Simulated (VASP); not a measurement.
# YCo5: what a Hubbard U does to the moments

Aim: follow the moments of YCo5 as U grows. The starting structure is a measured crystal structure from the Crystallography Open Database. The reference starts from ferromagnetic moments.

Calculated with VASP 6.6.1; Kohn-Sham DFT with plane waves and PAW; PBEsol, PBEsol+U (Co d 1 eV), PBEsol+U (Co d 2 eV) and PBEsol+U (Co d 4 eV).

## (1) Starting point

The structure is hexagonal, space group P6/mmm (No. 191). The conventional cell has a = 4.942 Å, b = 4.942 Å, c = 3.976 Å, α = 90.00°, β = 90.00°, γ = 120.00°. Nearest to Y lie 18 Co at 2.85 to 3.17 Å. Nearest to Co lie 8 Co at 2.45 to 2.47 Å and 4 Y at 3.17 Å. Nearest to Co lie 9 Co at 2.45 to 2.85 Å and 3 Y at 2.85 Å. Farther neighbours are not listed.

## (2) Run with PBEsol

PBEsol restores the gradient expansion of exchange and is tuned for the cells of solids.

Contents of INCAR:

```
SYSTEM = YCo5
PREC = Accurate
ENCUT = 400
EDIFF = 1E-07
NELM = 200
ISMEAR = 1
SIGMA = 0.15
LREAL = .FALSE.
ALGO = Normal
GGA = PS
NBANDS = 44
ISPIN = 2
MAGMOM = 0 2.4 2.4 2.4 2.4 2.4
LASPH = .TRUE.
LMAXMIX = 4
LORBIT = 11
LWAVE = .FALSE.
LCHARG = .FALSE.
KPAR = 8
```

Contents of POSCAR:

```
YCo5
1.0
    4.9420000000      0.0000000000      0.0000000000
   -2.4710000000      4.2798975455      0.0000000000
    0.0000000000      0.0000000000      3.9760000000
Y Co
1 5
Direct
    0.0000000000      0.0000000000      0.0000000000
    0.0000000000      0.5000000000      0.5000000000
    0.5000000000      0.5000000000      0.5000000000
    0.5000000000      0.0000000000      0.5000000000
    0.6666666667      0.3333333333      0.0000000000
    0.3333333333      0.6666666667      0.0000000000
```

Contents of KPOINTS:

```
Automatic mesh
0
Gamma
8 8 8
0 0 0
```

PAW data sets: Y_sv and Co (PBE family, release 64).

Started as:

```
$ mpirun -np 8 vasp_std
```

What it wrote:

```text
[banner, memory and clock lines left out]
running    8 mpi-ranks, on    1 nodes
 distrk:  each k-point on    1 cores,    8 groups
 distr:  one band on    1 cores,    1 groups

 POSCAR found type information on POSCAR Y Co
 POSCAR found :  2 types and       6 ions
|                                                                             |
|           W    W    AA    RRRRR   N    N  II  N    N   GGGG   !!!           |
|           W    W   A  A   R    R  NN   N  II  NN   N  G    G  !!!           |
|           W    W  A    A  R    R  N N  N  II  N N  N  G       !!!           |
|           W WW W  AAAAAA  RRRRR   N  N N  II  N  N N  G  GGG   !            |
|           WW  WW  A    A  R   R   N   NN  II  N   NN  G    G                |
|           W    W  A    A  R    R  N    N  II  N    N   GGGG   !!!           |
|                                                                             |
|     For optimal performance we recommend to set                             |
|       NCORE = 2 up to number-of-cores-per-socket                            |
|     NCORE specifies how many cores store one orbital (NPAR=cpu/NCORE).      |
|     This setting can greatly improve the performance of VASP for DFT.       |
|     The default, NCORE=1 might be grossly inefficient on modern             |
|     multi-core architectures or massively parallel machines. Do your        |
|     Unfortunately you need to use the default for GW and RPA                |
|     calculations (for HF NCORE is supported but not extensively tested      |
|     yet).                                                                   |
|                                                                             |

|                                                                             |
|               ----> ADVICE to this user running VASP <----                  |
|                                                                             |
|     You enforced a specific xc type in the INCAR file but a different       |
|     [... a line on the potential file left out ...]
|     I HOPE YOU KNOW WHAT YOU ARE DOING!                                     |
|                                                                             |

 LDA part: xc-table for (Slater+PW92), standard interpolation
 POSCAR, INCAR and KPOINTS ok, starting setup
 FFT: planning ... GRIDC
 FFT: planning ... GRID_SOFT
 FFT: planning ... GRID
 WAVECAR not read
 entering main loop
       N       E                     dE             d eps       ncg     rms          rms(c)
DAV:   1     0.379472281868E+03    0.37947E+03   -0.20608E+04  8800   0.132E+03
DAV:   2    -0.221100745103E+02   -0.40158E+03   -0.37727E+03  8816   0.324E+02
DAV:   3    -0.516087955622E+02   -0.29499E+02   -0.26692E+02 10012   0.106E+02
DAV:   4    -0.529041906560E+02   -0.12954E+01   -0.12824E+01 13296   0.187E+01
DAV:   5    -0.529261856003E+02   -0.21995E-01   -0.21972E-01 11204   0.235E+00    0.539E+01
DAV:   6    -0.560425456892E+02   -0.31164E+01   -0.74432E+01 10124   0.104E+02    0.333E+01
DAV:   7    -0.574363961066E+02   -0.13939E+01   -0.51028E+01 10196   0.130E+02    0.442E+01
DAV:   8    -0.461943424229E+02    0.11242E+02   -0.19245E+01 11284   0.693E+01    0.187E+01
DAV:   9    -0.460074226117E+02    0.18692E+00   -0.34057E+00 11684   0.218E+01    0.156E+01
DAV:  10    -0.458815530932E+02    0.12587E+00   -0.85289E-01 10752   0.126E+01    0.889E+00
DAV:  11    -0.459041170080E+02   -0.22564E-01   -0.35876E-01 10736   0.638E+00    0.346E+00
DAV:  12    -0.458849151502E+02    0.19202E-01   -0.56869E-02 12732   0.282E+00    0.823E-01
DAV:  13    -0.458863166275E+02   -0.14015E-02   -0.21421E-02 11832   0.132E+00    0.610E-01
DAV:  14    -0.458863434596E+02   -0.26832E-04   -0.23756E-03 11296   0.796E-01    0.281E-01
DAV:  15    -0.458862852197E+02    0.58240E-04   -0.73154E-04 12212   0.261E-01    0.185E-01
DAV:  16    -0.458862305403E+02    0.54679E-04   -0.30417E-04 10256   0.336E-01    0.123E-01
DAV:  17    -0.458862664562E+02   -0.35916E-04   -0.58998E-05 11964   0.157E-01    0.765E-02
DAV:  18    -0.458862474574E+02    0.18999E-04   -0.36151E-05 12520   0.102E-01    0.227E-02
DAV:  19    -0.458862489743E+02   -0.15169E-05   -0.71083E-06 12120   0.363E-02    0.981E-03
DAV:  20    -0.458862489324E+02    0.41942E-07   -0.61220E-07 10788   0.765E-03
   1 F= -.45886249E+02 E0= -.45883164E+02  d E =-.925349E-02  mag=     7.1364
```

Elapsed: 28 s, on 8 MPI ranks of Intel Xeon 6975P-C (Granite Rapids), shared host; peak memory 2.8 GiB; 3.6 min of CPU time.

Lines that name or quote the potential files are left out of all logs, and their timing lines are given in words.

From OUTCAR (step 2):

```text
ion  position               nearest neighbor table
   1  0.000  0.000  0.000-   5 2.85   6 2.85   6 2.85   5 2.85   5 2.85   6 2.85   2 3.17   3 3.17
                             2 3.17   2 3.17   2 3.17   3 3.17   3 3.17   3 3.17   4 3.17   4 3.17
   2  0.000  0.500  0.500-   5 2.45   6 2.45   5 2.45   6 2.45   4 2.47   4 2.47   3 2.47   3 2.47
                             1 3.17   1 3.17   1 3.17   1 3.17
   3  0.500  0.500  0.500-   5 2.45   6 2.45   5 2.45   6 2.45   4 2.47   4 2.47   2 2.47   2 2.47
                             1 3.17   1 3.17   1 3.17   1 3.17
   4  0.500  0.000  0.500-   5 2.45   6 2.45   5 2.45   6 2.45   2 2.47   3 2.47   3 2.47   2 2.47
                             1 3.17   1 3.17   1 3.17   1 3.17
   5  0.667  0.333  0.000-   4 2.45   4 2.45   2 2.45   2 2.45   3 2.45   3 2.45   6 2.85   1 2.85
                             6 2.85   1 2.85   1 2.85   6 2.85
   6  0.333  0.667  0.000-   4 2.45   4 2.45   2 2.45   2 2.45   3 2.45   3 2.45   5 2.85   1 2.85
                             5 2.85   1 2.85   1 2.85   5 2.85

  LATTYP: Found a hexagonal cell.
 ALAT       =     4.9420000000
 C/A-ratio  =     0.8045325779

 Subroutine GETGRP returns: Found 24 space group operations
 (whereof 24 operations were pure point group operations)

The static configuration has the point symmetry D_6h.

 Found     50 irreducible k-points:

   k-points           NKPTS =     50   k-points in BZ     NKDIM =     50   number of bands    NBANDS=     44

   dimension x,y,z NGX =    32 NGY =   32 NGZ =   28
   dimension x,y,z NGXF=    64 NGYF=   64 NGZF=   56

   ENCUT  =  400.0 eV  29.40 Ry    5.42 a.u.   8.06  8.06  6.48*2*pi/ulx,y,z

   NELECT =      56.0000    total number of electrons

 k-points in reciprocal lattice and weights: Automatic mesh
   0.00000000  0.00000000  0.00000000       0.002
   0.12500000 -0.00000000  0.00000000       0.012
   0.25000000 -0.00000000  0.00000000       0.012
   0.37500000 -0.00000000  0.00000000       0.012
   0.50000000 -0.00000000  0.00000000       0.006
   0.12500000  0.12500000  0.00000000       0.012
   0.25000000  0.12500000  0.00000000       0.023
   0.37500000  0.12500000  0.00000000       0.023
   0.25000000  0.25000000  0.00000000       0.012
[...]
0.25000000  0.25000000  0.50000000       0.012
   0.37500000  0.25000000  0.50000000       0.012

 average (electrostatic) potential at core
       1 -32.1354       2 -80.7256       3 -80.7256       4 -80.7256       5 -80.7122
       6 -80.7122

 E-fermi :   7.5622

 spin component 1
 k-point     1 :       0.0000    0.0000    0.0000
  band No.  band energies     occupation
    ...
     26       6.2463      1.00000
     27       6.2463      1.00000
     28       7.0916      1.00004
     29       7.0945      1.00005
     30       7.0945      1.00005
     31       8.5374     -0.00000
     32       8.7476     -0.00000
     33       8.7476     -0.00000
     34       8.9888     -0.00000
     35       9.6145     -0.00000
    ...

 k-point     2 :       0.1250   -0.0000    0.0000
  band No.  band energies     occupation
    ...
     26       6.2253      1.00000
     27       6.2333      1.00000
     28       6.8723      1.00000
     29       6.9387      1.00000
     30       7.0948      1.00005
     31       7.5752      0.42680
     32       8.6991     -0.00000
     33       9.0230     -0.00000
     34       9.1049     -0.00000
     35       9.9063     -0.00000
    ...

 k-point     3 :       0.2500   -0.0000    0.0000
  band No.  band energies     occupation
    ...
     27       6.1886      1.00000
     28       6.4180      1.00000
     29       6.5598      1.00000
     30       6.7946      1.00000
     31       7.0957      1.00005
     32       8.3102     -0.00000
     33       8.6902     -0.00000
     34       9.3155     -0.00000
     35      10.2927     -0.00000
     36      10.4233     -0.00000
    ...

 k-point     4 :       0.3750   -0.0000    0.0000
  band No.  band energies     occupation
    ...
     27       6.1233      1.00000
     28       6.1299      1.00000
     29       6.1919      1.00000
     30       6.3569      1.00000
     31       7.0968      1.00005
     32       7.8452     -0.01132
     33       8.7668     -0.00000
     34       9.4863     -0.00000
     35      10.2195     -0.00000
     36      10.5237     -0.00000
    ...

 k-point     5 :       0.5000   -0.0000    0.0000
  band No.  band energies     occupation
    ...
     27       6.0799      1.00000
     28       6.1041      1.00000
     29       6.1179      1.00000
     30       6.2232      1.00000
     31       7.0972      1.00005
     32       7.6924     -0.00558
     33       8.8184     -0.00000
     34       9.5533     -0.00000
     35      10.1571     -0.00000
     36      10.5298     -0.00000
    ...

 k-point     6 :       0.1250    0.1250    0.0000
  band No.  band energies     occupation
    ...
     27       6.2074      1.00000
     28       6.5452      1.00000
     29       6.6352      1.00000
     30       7.0890      1.00004
     31       7.0953      1.00005
     32       8.0777     -0.00001
     33       9.0854     -0.00000
     34       9.2679     -0.00000
     35      10.1241     -0.00000
     36      10.4694     -0.00000
    ...

  Total       -5.0882521     -5.0882521     -5.7762461     -0.0000000      0.0000000      0.0000000
  in kB      -96.9385939    -96.9385939   -110.0458782     -0.0000000      0.0000000      0.0000000
  external PRESSURE =    -101.3076887 kB  Pullay stress =       0.0000000 kB

  energy-cutoff  :      400.00
  volume of cell :       84.10
      direct lattice vectors                 reciprocal lattice vectors
     4.942000000  0.000000000  0.000000000     0.202347228  0.116825226  0.000000000
    -2.471000000  4.279897545  0.000000000     0.000000000  0.233650453  0.000000000
     0.000000000  0.000000000  3.976000000     0.000000000  0.000000000  0.251509054

 POSITION                                       TOTAL-FORCE (eV/Angst)
 -----------------------------------------------------------------------------------
      0.00000      0.00000      0.00000         0.000000     -0.000000      0.000000
     -1.23550      2.13995      1.98800         0.000000     -0.000000      0.000000
      1.23550      2.13995      1.98800         0.000000     -0.000000      0.000000
      2.47100      0.00000      1.98800         0.000000     -0.000000      0.000000
      2.47100      1.42663      0.00000        -0.000000      0.000000      0.000000
     -0.00000      2.85327      0.00000         0.000000     -0.000000     -0.000000
 -----------------------------------------------------------------------------------
    total drift:                               -0.000000      0.000000     -0.000000

  FREE ENERGIE OF THE ION-ELECTRON SYSTEM (eV)
  ---------------------------------------------------
  free  energy   TOTEN  =       -45.8862489324 eV

  energy  without entropy=      -45.8769954472  energy(sigma->0) =      -45.88316444

 total charge
# of ion       s       p       d       f       tot
--------------------------------------------------
    1        2.226   6.406   1.019   0.048   9.699
    2        0.507   0.469   7.224   0.000   8.199
    3        0.507   0.469   7.224   0.000   8.199
    4        0.507   0.469   7.224   0.000   8.199
    5        0.504   0.454   7.254   0.000   8.212
    6        0.504   0.454   7.254   0.000   8.212
--------------------------------------------------
tot          4.754   8.722  37.199   0.048  50.722

 magnetization (x)
# of ion       s       p       d       f       tot
--------------------------------------------------
    1       -0.015  -0.079  -0.216  -0.002  -0.312
    2       -0.005  -0.034   1.582   0.000   1.543
    3       -0.005  -0.034   1.582   0.000   1.543
    4       -0.005  -0.034   1.582   0.000   1.543
    5        0.003  -0.039   1.548   0.000   1.512
    6        0.003  -0.039   1.548   0.000   1.512
--------------------------------------------------
tot         -0.024  -0.258   7.626  -0.002   7.341

[... 6 further parts left out ...]
```

The PAW data sets were made with PBE, which is usual practice but a small mismatch for other functionals. At this level the cell is under a tension of 10.1 GPa, so at these settings it is away from equilibrium.

PBEsol: the moments inside the Co spheres have a mean size of 1.53 μB, and the cell carries 7.14 μB, with no gap.

## (3) Run with PBEsol+U (Co d 1 eV)

The U is chosen by hand, not computed for this crystal, and pushes the named shell towards whole occupations. Against step 2 the input has LDAU = .TRUE., LDAUTYPE = 2, LDAUL = -1 2, LDAUU = 0 1, LDAUJ = 0 0 and LDAUPRINT = 1.

Changes to INCAR since step 2:

```diff
@@ -13,2 +13,8 @@
 MAGMOM = 0 2.4 2.4 2.4 2.4 2.4
+LDAU = .TRUE.
+LDAUTYPE = 2
+LDAUL = -1 2
+LDAUU = 0 1
+LDAUJ = 0 0
+LDAUPRINT = 1
 LASPH = .TRUE.
```

POSCAR is that of step 2.

KPOINTS is that of step 2.

Started as:

```
$ mpirun -np 8 vasp_std
```

What it wrote:

```text
[banner, memory and clock lines left out]
running    8 mpi-ranks, on    1 nodes
[...]
[... a notice as in an earlier step ...]

 [... a notice as in an earlier step ...]

 LDA part: xc-table for (Slater+PW92), standard interpolation
 POSCAR, INCAR and KPOINTS ok, starting setup
[...]
entering main loop
       N       E                     dE             d eps       ncg     rms          rms(c)
DAV:   1     0.384261168373E+03    0.38426E+03   -0.20671E+04  8800   0.132E+03
DAV:   2    -0.166653031308E+02   -0.40093E+03   -0.37616E+03  8808   0.323E+02
DAV:   3    -0.467564897861E+02   -0.30091E+02   -0.27448E+02  9944   0.108E+02
DAV:   4    -0.480511359541E+02   -0.12946E+01   -0.12818E+01 13212   0.187E+01
[...]
DAV:  21    -0.416571756151E+02   -0.13563E-06   -0.73428E-07 10864   0.920E-03    0.506E-03
DAV:  22    -0.416571754663E+02    0.14887E-06   -0.11028E-07  5692   0.641E-03    0.110E-03
DAV:  23    -0.416571754392E+02    0.27035E-07   -0.84292E-08  4928   0.290E-03
   1 F= -.41657175E+02 E0= -.41655757E+02  d E =-.425527E-02  mag=     7.6370
```

It took 30 s on 8 MPI ranks; peak memory 2.8 GiB.

From OUTCAR (step 3):

```text
  Total       -4.5143005     -4.5143005     -5.6826028      0.0000000     -0.0000000      0.0000000
  in kB      -86.0039817    -86.0039817   -108.2618369      0.0000000     -0.0000000      0.0000000
  external PRESSURE =     -93.4232667 kB  Pullay stress =       0.0000000 kB

 POSITION                                       TOTAL-FORCE (eV/Angst)
 -----------------------------------------------------------------------------------
      0.00000      0.00000      0.00000        -0.000000      0.000000      0.000000
     -1.23550      2.13995      1.98800        -0.000000      0.000000      0.000000
      1.23550      2.13995      1.98800        -0.000000      0.000000      0.000000
      2.47100      0.00000      1.98800        -0.000000      0.000000      0.000000
      2.47100      1.42663      0.00000        -0.000000      0.000000      0.000000
     -0.00000      2.85327      0.00000         0.000000     -0.000000     -0.000000
 -----------------------------------------------------------------------------------
    total drift:                               -0.000000      0.000000     -0.000000

  FREE ENERGIE OF THE ION-ELECTRON SYSTEM (eV)
  ---------------------------------------------------
  free  energy   TOTEN  =       -41.6571754392 eV

  energy  without entropy=      -41.6529201645  energy(sigma->0) =      -41.65575701

 magnetization (x)
# of ion       s       p       d       f       tot
--------------------------------------------------
    1       -0.014  -0.100  -0.265  -0.003  -0.382
    2       -0.006  -0.042   1.733   0.000   1.685
    3       -0.006  -0.042   1.733   0.000   1.685
    4       -0.006  -0.042   1.733   0.000   1.685
    5        0.003  -0.051   1.674   0.000   1.625
    6        0.003  -0.051   1.674   0.000   1.625
--------------------------------------------------
tot         -0.027  -0.327   8.281  -0.003   7.924

[... 2 parts as in an earlier step ...]

[... 1 further part left out ...]
[key lines of the parts left out:]
E-fermi :   7.6083
```

PBEsol+U (Co d 1 eV): the moments inside the Co spheres have a mean size of 1.66 μB, and the cell carries 7.64 μB, with no gap.

## (4) Run with PBEsol+U (Co d 2 eV)

Against step 2 the input has LDAU = .TRUE., LDAUTYPE = 2, LDAUL = -1 2, LDAUU = 0 2, LDAUJ = 0 0 and LDAUPRINT = 1.

Changes to INCAR since step 3:

```diff
@@ -16,3 +16,3 @@
 LDAUL = -1 2
-LDAUU = 0 1
+LDAUU = 0 2
 LDAUJ = 0 0
```

POSCAR is that of step 3.

KPOINTS is that of step 3.

Started as:

```
$ mpirun -np 8 vasp_std
```

What it wrote:

```text
[... set-up lines as in an earlier step ...]
 entering main loop
       N       E                     dE             d eps       ncg     rms          rms(c)
DAV:   1     0.388831354175E+03    0.38883E+03   -0.20735E+04  8800   0.133E+03
DAV:   2    -0.113861422074E+02   -0.40022E+03   -0.37499E+03  8808   0.322E+02
DAV:   3    -0.421196771370E+02   -0.30734E+02   -0.28298E+02  9900   0.109E+02
DAV:   4    -0.434100137297E+02   -0.12903E+01   -0.12776E+01 13076   0.187E+01
[...]
DAV:  22    -0.376123669831E+02   -0.62690E-06   -0.10718E-06 11220   0.130E-02    0.281E-03
DAV:  23    -0.376123672406E+02   -0.25745E-06   -0.62180E-07  8920   0.551E-03    0.159E-03
DAV:  24    -0.376123673212E+02   -0.80611E-07   -0.85961E-08  6100   0.233E-03
   1 F= -.37612367E+02 E0= -.37609169E+02  d E =-.959614E-02  mag=     7.7709
```

Wall time 32 s (8 MPI ranks); peak memory 2.8 GiB; 4.2 min of CPU time.

(Part 1 of 2 ends here.)

[Lines on the potential files, build, host, timing and source positions are cut from VASP's logs without a mark.]

[Logs are printed without paths, hosts, clocks, repeated set-up lines and the standing remarks that a program may print on its own settings, such as how far it seeks lower states.]

[Hosts, paths, dates, database ids (printed as entryN), source tags and the programs' standing remarks are cut or masked in the printed files.]
